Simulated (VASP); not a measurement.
# A VASP study of SrB6 (PBEsol + D3(BJ)): structure first, properties next, part 7 of 7

How well does PBEsol + D3(BJ) reproduce what experiment finds for SrB6? The cell is relaxed first, and properties follow on it. The start is a computed cell from the Materials Project.

VASP 6.6.1, plane waves and PAW; the level of theory is named at each step.

So far, least gap on mesh and path (eV): step 12 (band structure (HSE06)) 0.272; step 13 (band structure (TB-mBJ)) 0.0481.

## Step 14: Band structure (PBEsol + D3(BJ)), changed input

This step: PBEsol with D3(BJ); plane waves and PAW (Sr_sv, B) (VASP 6.6.1).

Levels along the symmetry lines show where the bands peak and cross; KPOINTS_OPT computes them in the converged potential. Some settings are moved from the usual, to see what they do.

INCAR reads:

```
SYSTEM = SrB6
PREC = Accurate
ENCUT = 420
EDIFF = 1E-06
NELM = 100
ISMEAR = 0
SIGMA = 0.05
LREAL = .FALSE.
ALGO = Normal
GGA = PS
IVDW = 12
NBANDS = 32
LORBIT = 11
LWAVE = .FALSE.
LCHARG = .FALSE.
KPAR = 4
NELECT = 28.02
ADDGRID = .TRUE.
```

POSCAR reads:

```
SrB6
1.0
    4.1486016972      0.0000000000      0.0000000000
    0.0000000000      4.1486016972      0.0000000000
    0.0000000000      0.0000000000      4.1486016972
Sr B
1 6
Direct
    0.0000000000      0.0000000000      0.0000000000
    0.2022348665      0.5000000000      0.5000000000
    0.5000000000      0.5000000000      0.7977651335
    0.5000000000      0.5000000000      0.2022348665
    0.5000000000      0.2022348665      0.5000000000
    0.5000000000      0.7977651335      0.5000000000
    0.7977651335      0.5000000000      0.5000000000
```

KPOINTS reads:

```
Automatic mesh
0
Gamma
9 9 9
0 0 0
```

KPOINTS_OPT reads:

```
Line mode
12
Line-mode
Reciprocal
  0.00000000   0.00000000   0.00000000 GAMMA
  0.00000000   0.50000000   0.00000000 X

  0.00000000   0.50000000   0.00000000 X
  0.50000000   0.50000000   0.00000000 M

  0.50000000   0.50000000   0.00000000 M
  0.00000000   0.00000000   0.00000000 GAMMA

  0.00000000   0.00000000   0.00000000 GAMMA
  0.50000000   0.50000000   0.50000000 R

  0.50000000   0.50000000   0.50000000 R
  0.00000000   0.50000000   0.00000000 X

  0.50000000   0.50000000   0.00000000 M
  0.50000000   0.50000000   0.50000000 R
```

PAW data sets: Sr_sv and B (PBE family, release 64).

Launch:

```bash
> mpirun -np 4 vasp_std
```

The program printed:

```text
[... set-up lines as in an earlier step ...]
 entering main loop
       N       E                     dE             d eps       ncg     rms          rms(c)
DAV:   1     0.584108604764E+02    0.58411E+02   -0.11174E+04  2240   0.690E+02
DAV:   2    -0.477738052856E+02   -0.10618E+03   -0.10159E+03  2840   0.171E+02
DAV:   3    -0.516827513453E+02   -0.39089E+01   -0.38818E+01  3352   0.260E+01
DAV:   4    -0.517447231836E+02   -0.61972E-01   -0.61936E-01  2952   0.268E+00
DAV:   5    -0.517454294646E+02   -0.70628E-03   -0.70626E-03  3128   0.232E-01BRMIX: very serious problems
 the old and the new charge density differ
 old charge density:    28.00000 new   28.02000
BRMIX: very serious problems
 the old and the new charge density differ
 old charge density:    28.00000 new   28.02000
BRMIX: very serious problems
 the old and the new charge density differ
 old charge density:    28.00000 new   28.02000
BRMIX: very serious problems
 the old and the new charge density differ
 old charge density:    28.00000 new   28.02000
    0.144E+01
DAV:   6    -0.478016170485E+02    0.39438E+01   -0.25669E+00  2664   0.814E+00    0.109E+01
DAV:   7    -0.470694926543E+02    0.73212E+00   -0.19452E+00  2944   0.670E+00    0.691E+00
DAV:   8    -0.470832841429E+02   -0.13791E-01   -0.39251E-01  2616   0.276E+00    0.128E+00
DAV:   9    -0.470684651234E+02    0.14819E-01   -0.89606E-02  2584   0.132E+00    0.111E+00
DAV:  10    -0.470643390841E+02    0.41260E-02   -0.10612E-02  2592   0.472E-01    0.137E-01
DAV:  11    -0.470643325804E+02    0.65038E-05   -0.65053E-04  2904   0.117E-01    0.117E-01
DAV:  12    -0.470642835405E+02    0.49040E-04   -0.10579E-04  2600   0.484E-02    0.230E-02
DAV:  13    -0.470642801626E+02    0.33780E-05   -0.20242E-05  2776   0.198E-02    0.360E-03
DAV:  14    -0.470642801651E+02   -0.25493E-08   -0.15582E-06  2616   0.549E-03
   1 F= -.48433634E+02 E0= -.48433510E+02  d E =-.247158E-03
 Start KPOINTS_OPT (optional k-point list driver)
k-point batch [1-35\72]
       N       E                     dE             ncg
DAV:   1    -0.164887248294E+04   -0.18181E+05     2240
DAV:   2    -0.504573054556E+04   -0.33969E+04     2856
DAV:   3    -0.517191317878E+04   -0.12618E+03     3280
DAV:   4    -0.517396677548E+04   -0.20536E+01     2968
DAV:   5    -0.517399789593E+04   -0.31120E-01     3048
DAV:   6    -0.517399891815E+04   -0.10222E-02     2840
DAV:   7    -0.517399895575E+04   -0.37605E-04     2576
DAV:   8    -0.517399895703E+04   -0.12804E-05     1920
DAV:   9    -0.517399895708E+04   -0.51439E-07     1872
[...]
k-point batch [71-72\72]
       N       E                     dE             ncg
DAV:   1     0.243961827791E+05   -0.19568E+04      128
DAV:   2     0.241925529557E+05   -0.20363E+03      168
DAV:   3     0.241852797249E+05   -0.72732E+01      168
DAV:   4     0.241852058285E+05   -0.73896E-01      144
DAV:   5     0.241852054788E+05   -0.34976E-03      160
DAV:   6     0.241852054778E+05   -0.91412E-06      152
```

Run time: 17 s. Hardware: 4 MPI ranks of Intel Xeon 6975P-C (Granite Rapids), shared host; peak memory 0.95 GiB.

Parts of OUTCAR (step 14):

```text
NELECT = 28.02

 ion  position               nearest neighbor table
   1  0.000  0.000  0.000-   2 3.05   3 3.05   4 3.05   5 3.05   6 3.05   7 3.05   2 3.05   5 3.05
                             6 3.05   7 3.05   2 3.05   3 3.05   4 3.05   7 3.05   2 3.05   7 3.05
   2  0.202  0.500  0.500-   7 1.68   4 1.75   5 1.75   6 1.75   3 1.75   1 3.05   1 3.05   1 3.05
                             1 3.05
   3  0.500  0.500  0.798-   4 1.68   2 1.75   5 1.75   6 1.75   7 1.75   1 3.05   1 3.05   1 3.05
                             1 3.05
   4  0.500  0.500  0.202-   3 1.68   2 1.75   5 1.75   6 1.75   7 1.75   1 3.05   1 3.05   1 3.05
                             1 3.05
   5  0.500  0.202  0.500-   6 1.68   3 1.75   4 1.75   2 1.75   7 1.75   1 3.05   1 3.05   1 3.05
                             1 3.05
   6  0.500  0.798  0.500-   5 1.68   3 1.75   4 1.75   2 1.75   7 1.75   1 3.05   1 3.05   1 3.05
                             1 3.05
   7  0.798  0.500  0.500-   2 1.68   3 1.75   4 1.75   5 1.75   6 1.75   1 3.05   1 3.05   1 3.05
                             1 3.05

   k-points           NKPTS =     35   k-points in BZ     NKDIM =     35   number of bands    NBANDS=     32

 E-fermi :   4.7361

 k-point     1 :       0.0000    0.0000    0.0000
  band No.  band energies     occupation
    ...
     10      -0.7412      2.00000
     11      -0.7412      2.00000
     12       4.2107      2.00000
     13       4.2107      2.00000
     14       4.2107      2.00000
     15       7.2990      0.00000
     16       7.2990      0.00000
     17       7.2990      0.00000
     18       8.5768      0.00000
     19       8.5768      0.00000
    ...

 Edisp (eV)   -1.36935

  Total       0.13436     0.13436     0.13436     0.00000     0.00000     0.00000
  in kB       3.01490     3.01490     3.01490     0.00000     0.00000     0.00000
  external pressure =        3.01 kB  Pullay stress =        0.00 kB

 POSITION                                       TOTAL-FORCE (eV/Angst)
 -----------------------------------------------------------------------------------
      0.00000      0.00000      0.00000         0.000000     -0.000000      0.000000
      0.83899      2.07430      2.07430         0.074178     -0.000000      0.000000
      2.07430      2.07430      3.30961         0.000000     -0.000000     -0.074178
      2.07430      2.07430      0.83899        -0.000000     -0.000000      0.074178
      2.07430      0.83899      2.07430         0.000000      0.074178      0.000000
      2.07430      3.30961      2.07430        -0.000000     -0.074178     -0.000000
      3.30961      2.07430      2.07430        -0.074178     -0.000000     -0.000000
 -----------------------------------------------------------------------------------
    total drift:                               -0.000000     -0.000000      0.000000

  FREE ENERGIE OF THE ION-ELECTRON SYSTEM (eV)
  ---------------------------------------------------
  free  energy   TOTEN  =       -48.4336336744 eV

  energy  without entropy=      -48.4333865162  energy(sigma->0) =      -48.43351010

[... 5 parts as in an earlier step ...]

[... 10 further parts left out ...]
```

The run converged; its settings lie outside those of the reference runs, so its numbers are set aside.

Settings moved from the usual: k-mesh = 9×9×9, ADDGRID = True and NELECT = 28.02.

NELECT differs from the neutral count, so the cell is charged against a uniform background: another system, not a numerical setting. The mesh holds 35 irreducible points against 20.

## Step 15: Summary of results

* relaxed volume: 10.20 Å³/atom
* relaxed conventional cell a, b, c: 4.149, 4.149, 4.149 Å
* space group after relaxing, within 0.02 Å: Pm-3m (No. 221)
* band gap: none; bands overlap by 0.04 eV
* largest field gradient Vzz: -14.45 V/Å² on B2
* band gap (PBEsol + D3(BJ) + SOC): none; bands overlap by 0.03 eV
* band gap (HSE06): 0.272 eV, direct
* band gap (TB-mBJ): 0.0481 eV, direct

**Reading.** With PBEsol + D3(BJ), SrB6 relaxes to 10.20 Å³/atom in space group Pm-3m (held by the symmetry of the run) and has bands that overlap by only 0.04 eV (a semimetal, or a small gap that this level closes) (HSE06 opens 0.272 eV) (TB-mBJ opens 0.0481 eV). Band structure (PBEsol + D3(BJ)): Of the bands kept, 2 cross the Fermi level on this path. Bands along the symmetry lines (PBEsol + D3(BJ) + SOC): Of the bands kept, 2 cross the Fermi level on this path (spinor bands, one electron each). Band structure (HSE06): On this path the gap is direct, 0.27 eV, with the valence top at X and the conduction bottom at X. Band structure (TB-mBJ): On this path the gap is direct, 0.05 eV, with the valence top at X and the conduction bottom at X. The other levels ran on the cell relaxed with PBEsol + D3(BJ), and without spin-orbit coupling unless named. LASPH was switched on together with spin-orbit coupling, so shifts put down to the coupling hold both changes. Semilocal functionals usually underestimate gaps. No search among competing phases was made, and a listed structure need not be the one stable at ambient conditions. All values are for a static lattice at zero temperature.

Comparison with the measured values:

| quantity | measured | HSE06 | TB-mBJ |
| --- | --- | --- | --- |
| band gap (least gap) (eV) | 1.15 | 0.27 (-0.88 eV) | 0.05 (-1.10 eV) |

Measured values from arxiv:cond-mat/0107429 (2001).

Verdict: For the band gap, of the levels listed nearest comes HSE06 (-0.88 eV, a clear miss) and farthest TB-mBJ (-1.10 eV, a clear miss). Zero-point and thermal motion shift the measured gap.

[Lines on the potential files, build, host, timing and source positions are cut from VASP's logs without a mark.]

[Logs are printed without paths, hosts, clocks, repeated set-up lines and the standing remarks that a program may print on its own settings, such as how far it seeks lower states.]

[Hosts, paths, dates, database ids (printed as entryN), source tags and the programs' standing remarks are cut or masked in the printed files.]

[A measured line is paired with the nearest computed mode of its activity, which favours agreement.]

[In band tables of VASP the shares of atoms and orbitals are scaled to a sum of 1 inside the atoms' spheres.]
